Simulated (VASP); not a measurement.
# Rb6Si2O7 (P2_1/c) in VASP: single point with r2SCAN

Aim: the single point of Rb6Si2O7 with r2SCAN.

Program: VASP 6.6.1. These are calculated values, not measurements. Logs are shortened: lines on timing, memory, paths and dates and some standing lists are left out, and cuts for length are marked.

## (1) The cell of the first run

It takes space group P2_1/c (No. 14, monoclinic). The conventional cell has a = 6.755 Å, b = 9.209 Å, c = 11.320 Å, α = 90.00°, β = 125.55°, γ = 90.00°. Rb (site symmetry 1) has 7 O at 2.88 to 3.48 Å and 3 Si at 3.36 to 3.56 Å and 6 Rb at 3.52 to 3.66 Å within 3.8 Å. Rb (site symmetry 1) has 6 O at 2.79 to 3.44 Å and 9 Rb at 3.49 to 4.07 Å and 2 Si at 3.51 to 3.68 Å within 4.1 Å. Within 4.1 Å of Rb (site symmetry 1) lie 7 O at 2.85 to 3.51 Å and 3 Si at 3.33 to 3.55 Å and 7 Rb at 3.52 to 4.04 Å. Si (site symmetry 1) has 4 O at 1.63 to 1.69 Å within 2.2 Å. Within 2.2 Å of O (site symmetry 1) lie 1 Si at 1.63 Å. O (site symmetry -1) has 2 Si at 1.69 Å within 2.2 Å. Within 2.2 Å of O (site symmetry 1) lie 1 Si at 1.63 Å. Within 2.2 Å of O (site symmetry 1) lie 1 Si at 1.64 Å.

## (2) Single point, r2SCAN

POSCAR

```
Rb6Si2O7
1.0
    6.7550982289      0.0000000000      0.0001888868
    0.0000000000      9.2092762505      0.0000000000
   -6.5823387506      0.0000000000      9.2090160737
Rb Si O
12 4 14
Direct
    0.5198677092      0.3523220621      0.4084732120
    0.5198677092      0.1476779379      0.9084732120
    0.4801322908      0.6476779379      0.5915267880
    0.7070132004      0.9742520956      0.4542562026
    0.2929867996      0.4742520956      0.0457437974
    0.2929867996      0.0257479044      0.5457437974
    0.7070132004      0.5257479044      0.9542562026
    0.8911039518      0.2773480632      0.2760346624
    0.1088960482      0.7773480632      0.2239653376
    0.1088960482      0.7226519368      0.7239653376
    0.8911039518      0.2226519368      0.7760346624
    0.4801322908      0.8523220621      0.0915267880
    0.8333962461      0.6315753862      0.3766549087
    0.8333962461      0.8684246138      0.8766549087
    0.1666037539      0.3684246138      0.6233450913
    0.1666037539      0.1315753862      0.1233450913
    0.9960487729      0.2766507266      0.0653770990
    0.0000000000      0.0000000000      0.0000000000
    0.0000000000      0.5000000000      0.5000000000
    0.7702130883      0.9220563728      0.7211078331
    0.0039512271      0.7766507266      0.4346229010
    0.0039512271      0.7233492734      0.9346229010
    0.9960487729      0.2233492734      0.5653770990
    0.5886417968      0.6556183660      0.3714970422
    0.4113582032      0.1556183660      0.1285029578
    0.4113582032      0.3443816340      0.6285029578
    0.5886417968      0.8443816340      0.8714970422
    0.7702130883      0.5779436272      0.2211078331
    0.2297869117      0.0779436272      0.2788921669
    0.2297869117      0.4220563728      0.7788921669
```

INCAR.step1

```
SYSTEM = Rb6Si2O7
  PREC = Accurate
  ENCUT = 520
  ISMEAR = -1
  SIGMA = 0.01
  LREAL = Auto
  LASPH = .True.
  NELM = 100
  NBANDS = 125
  GGA = PE
  ALGO = Normal
  EDIFF = 1E-4
  LWAVE = .True.
  LCHARG = .False.
  KPAR = 4
```

INCAR.step2

```
SYSTEM = Rb6Si2O7
  PREC = Accurate
  ENCUT = 520
  EDIFF = 1E-6
  ISMEAR = -1
  SIGMA = 0.01
  LREAL = Auto
  LASPH = .True.
  NELM = 100
  ALGO = Normal
  ISIF = 2
  LWAVE = .False.
  LCHARG = .False.
  METAGGA = R2SCAN
  LMIXTAU = .True.
  NBANDS = 125
  ISTART = 1
  KPAR = 4
```

KPOINTS

```
regular mesh
0
Gamma
  5 3 3
  0 0 0
```

Potentials or basis: VASP PAW PBE potentials, release 64 (Rb_sv, Si, O).

Command:

```
> cat potpaw_PBE.64/Rb_sv/POTCAR potpaw_PBE.64/Si/POTCAR potpaw_PBE.64/O/POTCAR > POTCAR
> cp INCAR.step1 INCAR
> mpirun -np 4 vasp_std > vasp.out
> cp INCAR.step2 INCAR
> mpirun -np 4 vasp_std > vasp.out
```

OUTCAR:

```text
SYSTEM = Rb6Si2O7
   PREC = Accurate
   ENCUT = 520
   EDIFF = 1E-6
   ISMEAR = -1
   LREAL = Auto
   LASPH = .True.
   NELM = 100
   ISIF = 2
   METAGGA = R2SCAN
   ISTART = 1

 ion  position               nearest neighbor table
   1  0.520  0.352  0.408-  23 2.88  24 2.90  26 2.98  29 3.01  19 3.09  25 3.34  16 3.36  17 3.48
                            13 3.48   3 3.52  15 3.56  11 3.59   5 3.63   4 3.64   8 3.66   8 3.66
   2  0.520  0.148  0.908-  17 2.88  27 2.90  25 2.98  30 3.01  18 3.09  26 3.34  15 3.36  23 3.48
                            14 3.48  12 3.52  16 3.56   8 3.59   6 3.63   7 3.64  11 3.66  11 3.66
   3  0.480  0.648  0.592-  21 2.88  26 2.90  24 2.98  20 3.01  19 3.09  27 3.34  14 3.36  22 3.48
                            15 3.48   1 3.52  13 3.56   9 3.59   7 3.63   6 3.64  10 3.66  10 3.66
   4  0.707  0.974  0.454-  23 2.79  29 2.79  21 2.81  20 2.84  24 3.04  25 3.44   6 3.49  13 3.51
                            10 3.52   6 3.53  12 3.63   1 3.64  16 3.68   9 3.76  11 3.84   8 4.04
   5  0.293  0.474  0.046-  22 2.79  28 2.79  17 2.81  30 2.84  25 3.04  24 3.44   7 3.49  16 3.51
                            11 3.52   7 3.53   1 3.63  12 3.64  13 3.68   8 3.76  10 3.84   9 4.04
   6  0.293  0.026  0.546-  21 2.79  20 2.79  23 2.81  29 2.84  26 3.04  27 3.44   4 3.49  15 3.51
                             8 3.52   4 3.53   2 3.63   3 3.64  14 3.68  11 3.76   9 3.84  10 4.04
   7  0.707  0.526  0.954-  17 2.79  30 2.79  22 2.81  28 2.84  27 3.04  26 3.44   5 3.49  14 3.51
                             9 3.52   5 3.53   3 3.63   2 3.64  15 3.68  10 3.76   8 3.84  11 4.04
   8  0.891  0.277  0.276-  28 2.85  17 2.86  25 2.87  29 2.92  23 2.96  19 3.00  15 3.33  16 3.46
                            26 3.51   6 3.52  13 3.55   2 3.59   1 3.66   1 3.66   5 3.76   7 3.84
   9  0.109  0.777  0.224-  29 2.85  21 2.86  24 2.87  28 2.92  22 2.96  18 3.00  14 3.33  13 3.46
[... 30 lines left out ...]
  28  0.770  0.578  0.221-  13 1.63   5 2.79   7 2.84   8 2.85   9 2.92  12 3.01
  29  0.230  0.078  0.279-  16 1.63   4 2.79   6 2.84   9 2.85   8 2.92   1 3.01
  30  0.230  0.422  0.779-  15 1.63   7 2.79   5 2.84  10 2.85  11 2.92   2 3.01

  LATTYP: Found a simple monoclinic cell.
 ALAT       =     6.7550982315
 B/A-ratio  =     1.3633075249
 C/A-ratio  =     1.3635368336
 COS(beta)  =    -0.0187840918

  Lattice vectors:

 A1 = (   6.7550982289,   0.0000000000,   0.0001888868)
 A2 = (   0.0000000000,  -9.2092762505,   0.0000000000)
 A3 = (  -0.1727594783,   0.0000000000,  -9.2092049605)

Analysis of symmetry for initial positions (statically):
=====================================================================
 Subroutine PRICEL returns:
 Original cell was already a primitive cell.

 Routine SETGRP: Setting up the symmetry group for a
 simple monoclinic supercell.

 Subroutine GETGRP returns: Found  4 space group operations
 (whereof  2 operations were pure point group operations)
 out of a pool of  4 trial point group operations.

The static configuration has the point symmetry S_2 .
 The point group associated with its full space group is C_2h.

Analysis of symmetry for dynamics (positions and initial velocities):
=====================================================================
 Subroutine PRICEL returns:
 Original cell was already a primitive cell.

 Routine SETGRP: Setting up the symmetry group for a
 simple monoclinic supercell.

 Subroutine GETGRP returns: Found  4 space group operations
 (whereof  2 operations were pure point group operations)
 out of a pool of  4 trial point group operations.

The dynamic configuration has the point symmetry S_2 .
 The point group associated with its full space group is C_2h.

 Subroutine INISYM returns: Found  4 space group operations
 (whereof  2 operations are pure point group operations),
 and found     1 'primitive' translations

----------------------------------------------------------------------------------------

                                     Primitive cell

  volume of cell :     572.9003

  direct lattice vectors                    reciprocal lattice vectors
     6.755098229  0.000000000  0.000188887     0.148033379  0.000000000  0.105809984
     0.000000000  9.209276251  0.000000000     0.000000000  0.108586166  0.000000000
    -6.582338751  0.000000000  9.209016074    -0.000003036  0.000000000  0.108587064

  length of vectors
     6.755098232  9.209276251 11.319591886     0.181960529  0.108586166  0.108587064

  position of ions in fractional coordinates (direct lattice)
     0.519867709  0.352322062  0.408473212
     0.519867709  0.147677938  0.908473212
     0.480132291  0.647677938  0.591526788
     0.707013200  0.974252096  0.454256203
[... 70 lines left out ...]
  Cartesian coordinates                     Fractional coordinates (reciprocal lattice)
     0.029606676  0.000000000  0.021161997     0.200000000  0.000000000  0.000000000
     0.000000000  0.036195389  0.000000000     0.000000000  0.333333333  0.000000000
    -0.000001012  0.000000000  0.036195688    -0.000000000  0.000000000  0.333333333

  Length of vectors
     0.036392106  0.036195389  0.036195688

  Shift w.r.t. Gamma in fractional coordinates (k-lattice)
     0.000000000  0.000000000  0.000000000

 Subroutine IBZKPT returns following result:
 ===========================================

 Found     16 irreducible k-points:

 Following reciprocal coordinates:
            Coordinates               Weight
  0.000000  0.000000  0.000000      1.000000
  0.200000  0.000000 -0.000000      2.000000
  0.400000  0.000000 -0.000000      2.000000
  0.000000  0.333333  0.000000      2.000000
  0.200000  0.333333 -0.000000      4.000000
  0.400000  0.333333 -0.000000      4.000000
[... 8 lines left out ...]
 -0.400000  0.333333  0.333333      4.000000
 -0.200000  0.333333  0.333333      4.000000
   k-points           NKPTS =     16   k-points in BZ     NKDIM =     16   number of bands    NBANDS=    125
   number of dos      NEDOS =    301   number of ions     NIONS =     30
   total plane-waves  NPLWV = 294000
   dimension x,y,z NGX =    50 NGY =   70 NGZ =   84
   dimension x,y,z NGXF=   100 NGYF=  140 NGZF=  168
   ions per type =              12   4  14
   NGX,Y,Z   is equivalent  to a cutoff of  12.31, 12.64, 12.34 a.u.
   NGXF,Y,Z  is equivalent  to a cutoff of  24.61, 25.27, 24.67 a.u.
 SYSTEM =  Rb6Si2O7
   PREC   = accura    normal or accurate (medium, high low for compatibility)
   ISTART =      1    job   : 0-new  1-cont  2-samecut
   ICHARG =      0    charge: 1-file 2-atom 10-const
   ISPIN  =      1    spin polarized calculation?
   LNONCOLLINEAR =      F non collinear calculations
   LSORBIT =      F    spin-orbit coupling
   LASPH  =      T    aspherical Exc in radial PAW
   ENCUT  =  520.0 eV  38.22 Ry    6.18 a.u.  12.56 17.12 21.05*2*pi/ulx,y,z
   NELM   =    100;   NELMIN=  2; NELMDL=  0     # of ELM steps
   EDIFF  = 0.1E-05   stopping-criterion for ELM
   LREAL  =      T    real-space projection
   EDIFFG = 0.1E-04   stopping-criterion for IOM
   NSW    =      0    number of steps for IOM
   IBRION =     -1    ionic relax: 0-MD 1-quasi-New 2-CG
   NFREE  =      0    steps in history (QN), initial steepest desc. (CG)
   ISIF   =      2    stress and relaxation
   ISYM   =      2    0-nonsym 1-usesym 2-fastsym
   POTIM  = 0.5000    time-step for ionic-motion
   TEBEG  =    0.0;   TEEND  =   0.0 temperature during run
   PSTRESS=    0.0 pullay stress
   NELECT =     208.0000    total number of electrons
   NUPDOWN=      -1.0000    fix difference up-down
   EMIN   =  10.00;   EMAX   =-10.00  energy-range for DOS
   EFERMI =   0.00;   METHOD = LEGACY
   ISMEAR =    -1;   SIGMA  =   0.01  broadening in eV -4-tet -1-fermi 0-gaus
   EFERMI_NEDOS =   21; number of points for ismear=-14 and -15
   IALGO  =     38    algorithm
   IMIX   =      4    mixing-type and parameters
     AMIX     =   0.40;   BMIX     =  1.00
     AMIX_MAG =   1.60;   BMIX_MAG =  1.00
  volume/ion in A,a.u.               =      19.10       128.87
  Fermi-wavevector in a.u.,A,eV,Ry     =   1.167893  2.206997 18.557982  1.363973
  Thomas-Fermi vector in A             =   2.304387
   LORBIT       =      0    0 simple, 1 ext, 2 COOP (PROOUT), +10 PAW based schemes
   METAGGA = R2SCAN    functional components
   LHFCALC =     F    Hartree Fock is set to
   AEXX    =    0.0000 exact exchange contribution
   IVDW    =     0    specifies the selected vdW correction
   LEPSILON=     F    determine dielectric tensor
   LRPA    =     F    only Hartree local field effects (RPA)
 non-spin polarized calculation
  energy-cutoff  :      520.00
  volume of cell :      572.90
 maximum number of plane-waves:     15448
 NGX is ok and might be reduce to    50
   NGX = 25   NGY = 35   NGZ = 43

 number of electron     208.0000016 magnetization

 Free energy of the ion-electron system (eV)
  ---------------------------------------------------
  ext. energy  EPLUGINS =         0.00000000
  ---------------------------------------------------
  free energy    TOTEN  =      -355.60327580 eV

  energy without entropy =     -355.60327580  energy(sigma->0) =     -355.60327580

 E-fermi :   1.0104     XC(G=0):  -9.3913

 val. band max:        0.7275691596   @ k =   0.0000   0.0000   0.0000
 cond. band min:       4.6265735281   @ k =   0.0000   0.0000   0.0000
 fundamental gap:      3.8990043685
 Fermi energy:         1.0103894975

 k-point     1 :       0.0000    0.0000    0.0000
  band No.  band energies     occupation
      1     -25.9973      2.00000
      2     -25.9804      2.00000
      3     -25.9311      2.00000
      4     -25.9272      2.00000
      5     -25.6084      2.00000
      6     -25.5995      2.00000
[... 1893 lines left out ...]
    115       7.4681      0.00000
    116       7.5000      0.00000
 [bands above 116 left out]

------------------------ aborting loop because EDIFF is reached ----------------------------------------

  FORCE on cell =-STRESS in cart. coord.  units (eV):
  Direction    XX          YY          ZZ          XY          YZ          ZX
  --------------------------------------------------------------------------------------
  -------------------------------------------------------------------------------------
  Total        0.9243022      0.7052043      0.6794680      0.0000000      0.0000000     -0.0602757
  in kB        2.5849103      1.9721796      1.9002051      0.0000000      0.0000000     -0.1685675
  external PRESSURE =       2.1524317 kB  Pullay stress =       0.0000000 kB

 VOLUME and BASIS-vectors are now :
 -----------------------------------------------------------------------------
  energy-cutoff  :      520.00
  volume of cell :      572.90
      direct lattice vectors                 reciprocal lattice vectors
     6.755098229  0.000000000  0.000188887     0.148033379  0.000000000  0.105809984
     0.000000000  9.209276251  0.000000000     0.000000000  0.108586166  0.000000000
    -6.582338751  0.000000000  9.209016074    -0.000003036  0.000000000  0.108587064

 POSITION                                       TOTAL-FORCE (eV/Angst)
 -----------------------------------------------------------------------------------
      0.82305      3.24463      3.76173        -0.008009     -0.000239     -0.001199
     -2.46812      1.36001      8.36624        -0.008009      0.000239     -0.001199
     -0.65029      5.96465      5.44747         0.008009      0.000239      0.001199
      1.78588      8.97216      4.18339        -0.003054      0.004307      0.002987
      1.67805      4.36752      0.42131         0.003054      0.004307     -0.002987
     -1.61312      0.23712      5.02582         0.003054     -0.004307     -0.002987
[... 22 lines left out ...]
     -0.28353      0.71780      2.56837        -0.027259     -0.027228      0.059946
     -3.57470      3.88683      7.17287        -0.027259      0.027228      0.059946
 -----------------------------------------------------------------------------------
    total drift:                               -0.000000     -0.000000      0.000000

  FREE ENERGIE OF THE ION-ELECTRON SYSTEM (eV)
  ---------------------------------------------------
  free  energy   TOTEN  =      -355.6032757952 eV

  energy  without entropy=     -355.6032757952  energy(sigma->0) =     -355.60327580
```

Run time: 25 min. Hardware: 4 MPI ranks of AMD EPYC 9R45 (Zen 5), shared host; peak memory 1.2 GiB.

Results:

```
Free energy            : -355.6033 eV
Pressure               : 0.2 GPa
Largest force          : 0.071 eV/Å
Band gap on the k mesh : 3.90 eV
```

Forces in eV/Å, atoms in the order of the input:
```
Rb  -0.008  0.000 -0.001
Rb  -0.008  0.000 -0.001
Rb   0.008  0.000  0.001
Rb  -0.003  0.004  0.003
Rb   0.003  0.004 -0.003
Rb   0.003 -0.004 -0.003
Rb  -0.003 -0.004  0.003
Rb  -0.004 -0.004 -0.003
Rb   0.004 -0.004  0.003
Rb   0.004  0.004  0.003
Rb  -0.004  0.004 -0.003
Rb   0.008  0.000  0.001
Si   0.008 -0.034  0.033
Si   0.008  0.034  0.033
Si  -0.008  0.034 -0.033
Si  -0.008 -0.034 -0.033
O   -0.033  0.051 -0.027
O    0.000  0.000  0.000
O    0.000  0.000  0.000
O    0.027  0.027 -0.060
O    0.033  0.051  0.027
O    0.033 -0.051  0.027
O   -0.033 -0.051 -0.027
O   -0.071  0.008 -0.001
O    0.071  0.008  0.001
O    0.071 -0.008  0.001
O   -0.071 -0.008 -0.001
O    0.027 -0.027 -0.060
O   -0.027 -0.027  0.060
O   -0.027  0.027  0.060
```

Levels at points of the mesh, in eV from the valence-band top:
```
           k point  band 100  band 101  band 102  band 103  band 104  band 105  band 106  band 107  band 108  band 109
(0.00, 0.00, 0.00)     -0.27     -0.27     -0.23     -0.19      0.00      3.90      5.45      5.56      5.93      6.05
```

Caveat: the PAW data sets were made with another functional, which shifts forces and pressure a little.
